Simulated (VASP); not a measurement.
# EuMg (Pm-3m) in VASP: single point with LDA

Aim: the single point of EuMg with LDA.

Program: VASP 6.6.1. These are calculated values, not measurements. Logs are shortened: lines on timing, memory, paths and dates and some standing lists are left out, and cuts for length are marked.

## (1) The cell of the first run

It takes space group Pm-3m (No. 221, cubic). The conventional cell has a = 4.041 Å, b = 4.041 Å, c = 4.041 Å, α = 90.00°, β = 90.00°, γ = 90.00°. Eu (site symmetry m-3m) has 8 Mg at 3.50 Å and 6 Eu at 4.04 Å within 4.6 Å. Mg (site symmetry m-3m) has 8 Eu at 3.50 Å and 6 Mg at 4.04 Å within 4.6 Å.

## (2) Single point, LDA, collinear spin, antiferromagnetic start

INCAR

```
SYSTEM = EuMg
PREC     = Accurate       ! precision mode
ENCUT    = 520            ! plane-wave cutoff, eV
EDIFF    = 1E-7           ! SCF threshold, eV
ISMEAR   = -1             ! smearing method
SIGMA    = 0.15           ! smearing width, eV
LREAL    = .FALSE.        ! projectors in reciprocal space
LASPH    = .TRUE.         ! aspherical terms in the spheres
NELM     = 150            ! most SCF steps
ALGO     = Normal         ! electronic algorithm
ISIF     = 2              ! what is computed and relaxed
LWAVE    = .FALSE.        ! write WAVECAR
LCHARG   = .FALSE.        ! write CHGCAR
ISPIN    = 2              ! spin polarisation
MAGMOM   = 5.6 -5.6 0 0   ! initial moments
LORBIT   = 11             ! projections on sites
LMAXMIX  = 6              ! l up to which the mixer works
GGA      = CA             ! functional
NBANDS   = 31             ! bands
```

KPOINTS

```
Automatic mesh
0
G
  4 8 8
  0 0 0
```

POSCAR

```
EuMg
1.0
    8.0826700000      0.0000000000      0.0000000000
    0.0000000000      4.0413300000      0.0000000000
    0.0000000000      0.0000000000      4.0413300000
Eu Mg
2 2
Direct
    0.2500000000      0.5000000000      0.5000000000
    0.7500000000      0.5000000000      0.5000000000
    0.0000000000      0.0000000000      0.0000000000
    0.5000000000      0.0000000000      0.0000000000
```

Potentials or basis: VASP PAW PBE potentials, release 64 (Eu, Mg).

Run with:

```
> cat potpaw_PBE.64/Eu/POTCAR potpaw_PBE.64/Mg/POTCAR > POTCAR
> mpirun -np 1 vasp_std > vasp.out
```

OUTCAR:

```text
SYSTEM = EuMg
   PREC = Accurate
   ENCUT = 520
   EDIFF = 1E-7
   ISMEAR = -1
   LREAL = .FALSE.
   LASPH = .TRUE.
   NELM = 150
   ISIF = 2
   ISPIN = 2
   LORBIT = 11
   GGA = CA

 ion  position               nearest neighbor table
   1  0.250  0.500  0.500-   3 3.50   4 3.50   3 3.50   4 3.50   3 3.50   4 3.50   3 3.50   4 3.50

   2  0.750  0.500  0.500-   3 3.50   4 3.50   3 3.50   4 3.50   3 3.50   4 3.50   3 3.50   4 3.50

   3  0.000  0.000  0.000-   1 3.50   2 3.50   1 3.50   2 3.50   1 3.50   2 3.50   1 3.50   2 3.50

   4  0.500  0.000  0.000-   1 3.50   2 3.50   1 3.50   2 3.50   1 3.50   2 3.50   1 3.50   2 3.50

  LATTYP: Found a simple tetragonal cell.
 ALAT       =     4.0413300000
 C/A-ratio  =     2.0000024744

  Lattice vectors:

 A1 = (   0.0000000000,   4.0413300000,   0.0000000000)
 A2 = (   0.0000000000,   0.0000000000,   4.0413300000)
 A3 = (   8.0826700000,   0.0000000000,   0.0000000000)

Analysis of symmetry for initial positions (statically):
=====================================================================
 Subroutine PRICEL returns following result:

  LATTYP: Found a simple cubic cell.
 ALAT       =     4.0413350000

  Lattice vectors:

 A1 = (   4.0413350000,   0.0000000000,   0.0000000000)
 A2 = (   0.0000000000,   4.0413300000,   0.0000000000)
 A3 = (   0.0000000000,   0.0000000000,   4.0413300000)

   2 primitive cells build up your supercell.

 Routine SETGRP: Setting up the symmetry group for a
 simple tetragonal supercell.

 Subroutine GETGRP returns: Found 16 space group operations
 (whereof 16 operations were pure point group operations)
 out of a pool of 16 trial point group operations.

The static configuration has the point symmetry D_4h.

Analysis of symmetry for dynamics (positions and initial velocities):
=====================================================================
 Subroutine PRICEL returns following result:

  LATTYP: Found a simple cubic cell.
 ALAT       =     4.0413350000

  Lattice vectors:

 A1 = (   4.0413350000,   0.0000000000,   0.0000000000)
 A2 = (   0.0000000000,   4.0413300000,   0.0000000000)
 A3 = (   0.0000000000,   0.0000000000,   4.0413300000)

   2 primitive cells build up your supercell.

 Routine SETGRP: Setting up the symmetry group for a
 simple tetragonal supercell.

 Subroutine GETGRP returns: Found 16 space group operations
 (whereof 16 operations were pure point group operations)
 out of a pool of 16 trial point group operations.

The dynamic configuration has the point symmetry D_4h.

Analysis of structural, dynamic, and magnetic symmetry:
=====================================================================
 Subroutine PRICEL returns following result:

  LATTYP: Found a simple cubic cell.
 ALAT       =     4.0413350000

  Lattice vectors:

 A1 = (   4.0413350000,   0.0000000000,   0.0000000000)
 A2 = (   0.0000000000,   4.0413300000,   0.0000000000)
 A3 = (   0.0000000000,   0.0000000000,   4.0413300000)

   2 primitive cells build up your supercell.

 Routine SETGRP: Setting up the symmetry group for a
 simple tetragonal supercell.

 Subroutine GETGRP returns: Found 16 space group operations
 (whereof 16 operations were pure point group operations)
 out of a pool of 16 trial point group operations.

The overall configuration has the point symmetry D_4h.

 Subroutine INISYM returns: Found 16 space group operations
 (whereof 16 operations are pure point group operations),
 and found     2 'primitive' translations

----------------------------------------------------------------------------------------

                                     Primitive cell

  volume of cell :      66.0045

  direct lattice vectors                    reciprocal lattice vectors
     4.041335000  0.000000000  0.000000000     0.247442986  0.000000000  0.000000000
     0.000000000  4.041330000  0.000000000     0.000000000  0.247443292  0.000000000
     0.000000000  0.000000000  4.041330000     0.000000000  0.000000000  0.247443292

  length of vectors
     4.041335000  4.041330000  4.041330000     0.247442986  0.247443292  0.247443292

  position of ions in fractional coordinates (direct lattice)
     0.500000000  0.500000000  0.500000000
     0.000000000  0.000000000  0.000000000

  ion indices of the primitive-cell ions
   primitive index   ion index
                 1           1
                 2           3

----------------------------------------------------------------------------------------

 KPOINTS: Automatic mesh

Automatic generation of k-mesh.
 Grid dimensions read from file:
 generate k-points for:    4    8    8

 Generating k-lattice:

  Cartesian coordinates                     Fractional coordinates (reciprocal lattice)
     0.030930373  0.000000000  0.000000000     0.250000000  0.000000000  0.000000000
     0.000000000  0.030930412  0.000000000     0.000000000  0.125000000  0.000000000
     0.000000000  0.000000000  0.030930412     0.000000000  0.000000000  0.125000000

  Length of vectors
     0.030930373  0.030930412  0.030930412

  Shift w.r.t. Gamma in fractional coordinates (k-lattice)
     0.000000000  0.000000000  0.000000000

 Subroutine IBZKPT returns following result:
 ===========================================

 Found     45 irreducible k-points:

 Following reciprocal coordinates:
            Coordinates               Weight
  0.000000  0.000000  0.000000      1.000000
  0.250000  0.000000  0.000000      2.000000
  0.500000  0.000000  0.000000      1.000000
  0.000000  0.125000  0.000000      4.000000
  0.250000  0.125000  0.000000      8.000000
  0.500000  0.125000  0.000000      4.000000
[... 16 lines left out ...]
  0.250000  0.375000  0.125000     16.000000
  0.500000  0.375000  0.125000      8.000000
 [... further k-points ...]
   k-points           NKPTS =     45   k-points in BZ     NKDIM =     45   number of bands    NBANDS=     31
   number of dos      NEDOS =    301   number of ions     NIONS =      4
   total plane-waves  NPLWV =  54000
   dimension x,y,z NGX =    60 NGY =   30 NGZ =   30
   dimension x,y,z NGXF=   120 NGYF=   60 NGZF=   60
   ions per type =               2   2
   NGX,Y,Z   is equivalent  to a cutoff of  12.34, 12.34, 12.34 a.u.
   NGXF,Y,Z  is equivalent  to a cutoff of  24.68, 24.68, 24.68 a.u.
 SYSTEM =  EuMg
   PREC   = accura    normal or accurate (medium, high low for compatibility)
   ISTART =      0    job   : 0-new  1-cont  2-samecut
   ICHARG =      2    charge: 1-file 2-atom 10-const
   ISPIN  =      2    spin polarized calculation?
   LNONCOLLINEAR =      F non collinear calculations
   LSORBIT =      F    spin-orbit coupling
   LASPH  =      T    aspherical Exc in radial PAW
   ENCUT  =  520.0 eV  38.22 Ry    6.18 a.u.  15.03  7.51  7.51*2*pi/ulx,y,z
   NELM   =    150;   NELMIN=  2; NELMDL= -5     # of ELM steps
   EDIFF  = 0.1E-06   stopping-criterion for ELM
   LREAL  =      F    real-space projection
   EDIFFG = 0.1E-05   stopping-criterion for IOM
   NSW    =      0    number of steps for IOM
   IBRION =     -1    ionic relax: 0-MD 1-quasi-New 2-CG
   NFREE  =      0    steps in history (QN), initial steepest desc. (CG)
   ISIF   =      2    stress and relaxation
   ISYM   =      2    0-nonsym 1-usesym 2-fastsym
   POTIM  = 0.5000    time-step for ionic-motion
   TEBEG  =    0.0;   TEEND  =   0.0 temperature during run
   PSTRESS=    0.0 pullay stress
   NELECT =      38.0000    total number of electrons
   NUPDOWN=      -1.0000    fix difference up-down
   EMIN   =  10.00;   EMAX   =-10.00  energy-range for DOS
   EFERMI =   0.00;   METHOD = LEGACY
   ISMEAR =    -1;   SIGMA  =   0.15  broadening in eV -4-tet -1-fermi 0-gaus
   EFERMI_NEDOS =   21; number of points for ismear=-14 and -15
   IALGO  =     38    algorithm
   IMIX   =      4    mixing-type and parameters
     AMIX     =   0.40;   BMIX     =  1.00
     AMIX_MAG =   1.60;   BMIX_MAG =  1.00
  volume/ion in A,a.u.               =      33.00       222.71
  Fermi-wavevector in a.u.,A,eV,Ry     =   1.080940  2.042680 15.897469  1.168431
  Thomas-Fermi vector in A             =   2.216944
   LORBIT       =     11    0 simple, 1 ext, 2 COOP (PROOUT), +10 PAW based schemes
   GGA     = CA    functional components
   LHFCALC =     F    Hartree Fock is set to
   AEXX    =    0.0000 exact exchange contribution
   IVDW    =     0    specifies the selected vdW correction
   LEPSILON=     F    determine dielectric tensor
   LRPA    =     F    only Hartree local field effects (RPA)
 spin polarized calculation
  energy-cutoff  :      520.00
  volume of cell :      132.01
 maximum number of plane-waves:      3591
   NGX = 31   NGY = 15   NGZ = 15

 number of electron      37.9999997 magnetization      -0.0000000

 number of electron      37.9999997 magnetization       0.0000000

 Free energy of the ion-electron system (eV)
  ---------------------------------------------------
  ext. energy  EPLUGINS =         0.00000000
  ---------------------------------------------------
  free energy    TOTEN  =       -26.81565640 eV

  energy without entropy =      -26.32274610  energy(sigma->0) =      -26.56920125

 E-fermi :   1.8406     XC(G=0):  -8.9162

 val. band max:        1.8304319164   @ k =   0.5000   0.1250   0.1250
 cond. band min:       1.8757326810   @ k =   0.2500   0.2500   0.2500
 fundamental gap:      0.0453007646
 Fermi energy:         1.8405568499

 spin component 1

 k-point     1 :       0.0000    0.0000    0.0000
  band No.  band energies     occupation
      1     -39.5358      1.00000
      2     -36.7408      1.00000
      3     -18.4457      1.00000
      4     -18.3416      1.00000
      5     -18.3416      1.00000
      6     -16.3651      1.00000
[... 23 lines left out ...]
     30       5.6372      0.00000
     31       5.6378      0.00000
[... 751 lines left out ...]
      1     -39.5289      1.00000
      2     -36.7318      1.00000
      3     -18.4893      1.00000
      4     -18.4219      1.00000
      5     -18.3536      1.00000
      6     -16.4225      1.00000
[... 23 lines left out ...]
     30       5.5932      0.00000
     31       5.6770      0.00000

 [... further k-points ...]

 spin component 2

 k-point     1 :       0.0000    0.0000    0.0000
  band No.  band energies     occupation
      1     -39.5358      1.00000
      2     -36.7408      1.00000
      3     -18.4457      1.00000
      4     -18.3416      1.00000
      5     -18.3416      1.00000
      6     -16.3651      1.00000
[... 23 lines left out ...]
     30       5.6371      0.00000
     31       5.6378      0.00000
[... 751 lines left out ...]
      1     -39.5289      1.00000
      2     -36.7318      1.00000
      3     -18.4893      1.00000
      4     -18.4219      1.00000
      5     -18.3536      1.00000
      6     -16.4225      1.00000
[... 23 lines left out ...]
     30       5.5934      0.00000
     31       5.6728      0.00000

 [... further k-points ...]

------------------------ aborting loop because EDIFF is reached ----------------------------------------

  FORCE on cell =-STRESS in cart. coord.  units (eV):
  Direction    XX          YY          ZZ          XY          YZ          ZX
  --------------------------------------------------------------------------------------
  -------------------------------------------------------------------------------------
  Total       -2.5331042     -2.6284719     -2.6284719      0.0000000      0.0000000     -0.0000000
  in kB      -30.7439847    -31.9014517    -31.9014517      0.0000000      0.0000000     -0.0000000
  external PRESSURE =     -31.5156294 kB  Pullay stress =       0.0000000 kB

 VOLUME and BASIS-vectors are now :
 -----------------------------------------------------------------------------
  energy-cutoff  :      520.00
  volume of cell :      132.01
      direct lattice vectors                 reciprocal lattice vectors
     8.082670000  0.000000000  0.000000000     0.123721493  0.000000000  0.000000000
     0.000000000  4.041330000  0.000000000     0.000000000  0.247443292  0.000000000
     0.000000000  0.000000000  4.041330000     0.000000000  0.000000000  0.247443292

 POSITION                                       TOTAL-FORCE (eV/Angst)
 -----------------------------------------------------------------------------------
      2.02067      2.02067      2.02067         0.000000      0.000000     -0.000000
      6.06200      2.02067      2.02067        -0.000000     -0.000000      0.000000
      0.00000      0.00000      0.00000         0.000000      0.000000     -0.000000
      4.04134      0.00000      0.00000         0.000000      0.000000     -0.000000
 -----------------------------------------------------------------------------------
    total drift:                                0.000000     -0.000000     -0.000000

  FREE ENERGIE OF THE ION-ELECTRON SYSTEM (eV)
  ---------------------------------------------------
  free  energy   TOTEN  =       -26.8156564036 eV

  energy  without entropy=      -26.3227460984  energy(sigma->0) =      -26.56920125

 total charge

# of ion       s       p       d       f       tot
--------------------------------------------------
    1        2.062   5.661   0.334   6.592  14.650
    2        2.062   5.661   0.334   6.592  14.650
    3        0.246   0.107   0.006   0.000   0.359
    4        0.246   0.107   0.006   0.000   0.359
--------------------------------------------------
tot          4.616  11.536   0.680  13.184  30.017

 magnetization (x)

# of ion       s       p       d       f       tot
--------------------------------------------------
    1        0.001  -0.081   0.098   6.583   6.600
    2       -0.001   0.081  -0.098  -6.583  -6.600
    3        0.000   0.000   0.000   0.000   0.000
    4        0.000   0.000   0.000   0.000   0.000
--------------------------------------------------
tot          0.000   0.000   0.000  -0.000  -0.000
```

It took 21 min on 1 thread of Intel Xeon 8259CL, shared host; peak memory 0.42 GiB.

What came out:

```
Free energy                                           : -26.8157 eV
Pressure                                              : -3.2 GPa
Band gap on the k mesh                                : zero (filled and empty bands overlap)
Net moment                                            : 0.00 μB per cell
Site moments                                          : Eu +6.60, -6.60; Mg +0.00 μB
Valence electrons inside the program's atomic spheres : Eu 14.65; Mg 0.36
```

Caveat: the cell stands under tension; the antiferromagnetic order is the one typed at the start, and another may lie lower; the PAW data sets were made with another functional, which shifts forces and pressure a little; spin-orbit coupling is left out, which moves the levels of the heavy elements; semilocal functionals describe open f shells poorly, which spoils levels, moments and volumes. The state reached can hang on the start; a lower one may exist.

The gap in the log of VASP goes by the Fermi energy; the results here count the filled bands.